# Elastic constants of alpha titanium: PBE or PBEsol?

Alpha titanium is hexagonal close-packed and elastically uneven: it is stiffer along the $c$ axis than across it. Anyone who turns lattice strains from a diffraction experiment into stresses in a titanium part needs its five independent elastic constants. Alloys rarely come as single crystals, so a computed set is a tempting substitute.

The reference here is a set measured by ultrasound on single crystals of pure titanium. It is quoted from earlier work in "Diffraction-based determination of single-crystal elastic constants of polycrystalline titanium alloys" (2019, doi:10.1107/S1600576719010720), whose own measurements were made on alloys.

| quantity, as the paper describes it | measured | unit | conditions | method | source |
| --- | --- | --- | --- | --- | --- |
| elastic constant: C11 | 162 | GPa | – | ultrasonic | earlier work, as cited there |
| elastic constant: C33 | 181 | GPa | – | ultrasonic | earlier work, as cited there |
| elastic constant: C12 | 92 | GPa | – | ultrasonic | earlier work, as cited there |
| elastic constant: C13 | 69 | GPa | – | ultrasonic | earlier work, as cited there |
| elastic constant: C44 | 47 | GPa | – | ultrasonic | earlier work, as cited there |

The paper states neither a temperature nor an error for them, but they agree with the usual room-temperature values, as recalled. The calculation describes nuclei at rest, without thermal or zero-point motion, so the cold crystal is the fairer partner. From memory, the handbook values near 4 K are about 176, 191, 87, 68 and 51 GPa for $C_{11}$, $C_{33}$, $C_{12}$, $C_{13}$ and $C_{44}$. Warming thus lowers $C_{11}$ by some 14 GPa but raises $C_{12}$ by about 5.

## Choice of level

Both functionals tried here are gradient-corrected and should cost about the same for the same settings. PBE often gives slightly long lattices and soft moduli. PBEsol was built to shorten and stiffen them, which helps only where PBE errs in that direction. LDA, expected to bind more tightly still, was also planned, but its elastic run did not finish in time.

| quantity | unit | measured | PBE: value, miss | PBEsol: value, miss |
| --- | --- | --- | --- | --- |
| elastic constant C11 | GPa | 162 | 170.0, +8.0 (+4.9 %) | 175.9, +13.9 (+8.6 %) |
| elastic constant C33 | GPa | 181 | 188.9, +7.9 (+4.4 %) | 199.5, +18.5 (+10.2 %) |
| elastic constant C12 | GPa | 92 | 86.8, −5.2 (−5.7 %) | 95.0, +3.0 (+3.2 %) |
| elastic constant C13 | GPa | 69 | 74.6, +5.6 (+8.1 %) | 81.4, +12.4 (+17.9 %) |
| elastic constant C44 | GPa | 47 | 42.8, −4.2 (−8.9 %) | 40.8, −6.2 (−13.1 %) |
| CPU time of the runs behind the values | min |  | 150 (EPYC 9R45) | 150 (Xeon 8488C) |

Against the room-temperature values PBE misses by 4 to 9 %, PBEsol by 3 to 18 %. PBE is nearer for four constants and PBEsol for $C_{12}$, but not all of these differences mean something.

PBE makes $C_{11}$ too high and $C_{12}$ too low. These look like two errors, yet half the difference of the two constants is the stiffness against shear within the basal plane, $C_{66}$. It is 35 GPa in the measured set, about 45 GPa in the cold crystal and 41.6 GPa in PBE. Most of the apparent double error is therefore the softening of one shear on warming. Against the cold values PBE's $C_{12}$ is right and its $C_{11}$ about 3 % low, while PBEsol hits $C_{11}$ and overshoots $C_{12}$ by about 9 %.

$C_{13}$ separates the functionals better, because temperature hardly moves it. PBE is 5.6 GPa too high and PBEsol 12.4 GPa. The bulk modulus points the same way: 111.2 GPa in PBE and 118.5 GPa in PBEsol, about 4 and 11 GPa above what the measured room-temperature constants combine to. $C_{33}$ agrees once the cold value is used: PBE is then about 1 % low and PBEsol between 4 and 5 % high.

The relaxed cells suggest why. The usual room-temperature cell, as recalled, has $a$ = 2.95 Å and $c$ = 4.68 Å. PBE gives 2.937 and 4.645 Å, about 0.4 and 0.7 % short, of which thermal and zero-point expansion probably cover only a part. PBEsol gives 2.902 and 4.575 Å, about 1.6 % and a little over 2 % short, far more than such expansion could explain. These lengths come from relaxations on a coarser 15×15×8 mesh with 0.1 eV smearing; the elastic runs relaxed once more with their own settings, to 2.936 and 4.645 Å in PBE and 2.898 and 4.585 Å in PBEsol, which leaves the picture unchanged. Each set of constants was thus computed in its own relaxed cell, and a compressed metal normally resists further compression more strongly. A PBEsol run held at the measured cell would show how much of the excess comes from geometry.

## Setting up the run

The calculations were done with VASP. The PBEsol input first tightens an already relaxed cell, then strains it and obtains the constants from the stresses.

Input:

```
=== INCAR.step1 ===
SYSTEM = Ti
PREC = Accurate
ENCUT = 600
EDIFF = 1E-8
ISMEAR = 1
SIGMA = 0.2
LREAL = .FALSE.
LASPH = .TRUE.
NELM = 80
ALGO = Normal
ISIF = 3
LWAVE = .FALSE.
LCHARG = .FALSE.
GGA = PS
KPAR = 2
IBRION = 2
NSW = 40
EDIFFG = -0.002
=== INCAR.step2 ===
SYSTEM = Ti
PREC = Accurate
ENCUT = 600
EDIFF = 1E-8
ISMEAR = 1
SIGMA = 0.2
LREAL = .FALSE.
LASPH = .TRUE.
NELM = 80
ALGO = Normal
ISIF = 3
LWAVE = .FALSE.
LCHARG = .FALSE.
GGA = PS
KPAR = 2
IBRION = 6
NFREE = 2
POTIM = 0.015
NSW = 1
=== KPOINTS ===
Automatic mesh
0
G
  27 27 15
  0 0 0
=== POSCAR at the start ===
Ti
1.0
    2.9021000093      0.0000000000      0.0000000000
   -1.4510500046      2.5132923324      0.0000000000
    0.0000000000      0.0000000000      4.5750142083
  Ti
     2
Direct
     0.3333333332999970    0.6666666667000030    0.2500000000000000
     0.6666666667000030    0.3333333332999970    0.7500000000000000
=== PAW datasets ===
Ti_sv (PBE set)
[the cell comes from an earlier relaxation]
```

Launched with:

```
cp INCAR.step1 INCAR
mpirun -np 2 vasp_std > vasp.out
cp CONTCAR POSCAR
cp INCAR.step2 INCAR
mpirun -np 2 vasp_std > vasp.out
```

Output ([...] marks what is left out):

```
--- OSZICAR ---
[last line of the first step]
   5 F= -.16676834E+02 E0= -.16678366E+02  d E =-.397848E-05
--- OUTCAR ---
The static configuration has the point symmetry D_3d.
 Subroutine INISYM returns: Found 24 space group operations
 Found    600 irreducible k-points:
   k-points           NKPTS =    600   k-points in BZ     NKDIM =    600   number of bands    NBANDS=     16
[...]
 TOTAL ELASTIC MODULI (kBar)
 Direction    XX          YY          ZZ          XY          YZ          ZX
 XX        1759.0851    949.8044    813.5606      0.0000      0.0000     -0.0000
 YY         949.8044   1759.0851    813.5606      0.0000     -0.0000      0.0000
 ZZ         813.5606    813.5606   1995.3630      0.0000     -0.0000      0.0000
 XY           0.0000      0.0000      0.0000    404.6404      0.0000      0.0000
 YZ          -0.0000     -0.0000     -0.0000      0.0000    408.2512      0.0000
 ZX          -0.0000      0.0000      0.0000      0.0000      0.0000    408.2513
[...]
```

Time: 75 min of wall time (2.4 h of CPU time) on 2 MPI ranks of Intel Xeon Platinum 8488C (Sapphire Rapids), shared host; peak memory 2.5 GiB.

In the second step `IBRION = 6` with `ISIF = 3` requests the strains as well as the atomic displacements, and `NFREE = 2` takes each step in both directions. The tight `EDIFF` matters because small differences of stress are being read. The two-atom cell is tiny; the effort lies in the 600 irreducible k-points, whose number grows when a strain lowers the symmetry.

The result is the block headed `TOTAL ELASTIC MODULI`, which includes the relaxation of the atoms. It is in kilobars, so divide by ten for GPa. The order of the rows is a trap: `XY` comes fourth, and it is $C_{66}$. $C_{44}$ stands under `YZ` and `ZX`.

The PBE run differs only in the functional and its relaxed cell.

The input, as changes against the previous one (- removed, + added):

```diff
-INCAR.step1: GGA = PS
+INCAR.step1: GGA = PE
-INCAR.step2: GGA = PS
+INCAR.step2: GGA = PE
-POSCAR: 2.90210 0.00000 0.00000
-POSCAR: -1.45105 2.51329 0.00000
-POSCAR: 0.00000 0.00000 4.57501
+POSCAR: 2.93708 -0.00000 0.00000
+POSCAR: -1.46854 2.54358 0.00000
+POSCAR: 0.00000 0.00000 4.64509
```

Launched with:

```
cp INCAR.step1 INCAR
mpirun -np 2 vasp_std > vasp.out
cp CONTCAR POSCAR
cp INCAR.step2 INCAR
mpirun -np 2 vasp_std > vasp.out
```

What it prints ([...] marks what is left out):

```
--- OSZICAR ---
[last line of the first step]
   5 F= -.15669775E+02 E0= -.15671495E+02  d E =-.427743E-06
--- OUTCAR ---
The static configuration has the point symmetry D_3d.
 Subroutine INISYM returns: Found 24 space group operations
 Found    600 irreducible k-points:
   k-points           NKPTS =    600   k-points in BZ     NKDIM =    600   number of bands    NBANDS=     16
[...]
 TOTAL ELASTIC MODULI (kBar)
 Direction    XX          YY          ZZ          XY          YZ          ZX
 XX        1699.7655    867.8623    745.9679     -0.0000     -0.0000      0.0000
 YY         867.8623   1699.7655    745.9679      0.0000      0.0000      0.0000
 ZZ         745.9679    745.9679   1889.1277     -0.0000     -0.0000      0.0000
 XY          -0.0000      0.0000     -0.0000    415.9516      0.0000      0.0000
 YZ           0.0000     -0.0000     -0.0000     -0.0000    428.2709      0.0000
 ZX           0.0000      0.0000      0.0000      0.0000      0.0000    428.2710
[...]
```

Time: 75 min of wall time (2.5 h of CPU time) on 2 MPI ranks of AMD EPYC 9R45 96, shared host; peak memory 2.6 GiB.

## The constant that both get wrong

$C_{44}$, the resistance to shearing the basal planes over one another, comes out 4.2 GPa too low in PBE and 6.2 GPa too low in PBEsol. Temperature makes this worse: against the cold crystal the shortfalls grow to about 16 and 20 %. Zero-point motion normally softens a crystal, so it has the wrong sign too. The difference between adiabatic and isothermal constants does not touch this shear, and by symmetry neither does the relaxation of the atoms.

What remains is the functional, the PAW dataset and the sampling of the Fermi surface. The smearing of 0.2 eV is broad for a metal with d states at the Fermi level. It changes the energy by less than 1 meV per atom, as the gap between `F` and `E0` shows, but a second derivative can be more sensitive than the energy itself. Repeating the PBE run with half the width and a denser mesh would test this. Until then, blaming the functional is a conjecture.

For alpha titanium, then, PBE is the better starting point of these two, chiefly for its cell, $C_{13}$ and bulk modulus. Its $C_{44}$ should not go into a stress analysis uncorrected.

## What the measurements can decide

The ultrasonic set can show that PBEsol's $C_{13}$ is too high and that both values of $C_{44}$ are too low. It cannot rank the functionals on $C_{11}$, where warming shifts the constant by more than the 5.9 GPa between them.

The paper's diffraction fits for the alpha phase of two alloys decide less. They put $C_{33}$ at 134–149 GPa and $C_{13}$ at 35–54 GPa, far below both calculations and the ultrasonic values. Alloying alone is a doubtful explanation, since an earlier diffraction study of Ti-6Al-4V, cited there, found 173 and 61 GPa, and the authors themselves expect similar constants across such alloys. They also found that texture matters less than the assumed interaction between grains. Their $C_{44}$, 42–50 GPa, takes in PBE's value as well as the ultrasonic one, but by their own account a tensile test reaches this constant only indirectly, so it does not clear PBE.

Nor does the tensile test settle it. For Ti-6Al-4V it gave a Young's modulus of 106.6 GPa, close to the 103–104 GPa from all the fits, although their $C_{11}$ ranges from 149 to 176 GPa. For the second alloy, which also holds a good share of beta phase, the tensile modulus came out somewhat above the fits. A polycrystal's average stiffness can be right while the single constants behind it remain poorly fixed.

Results with r2SCAN are not shown here.
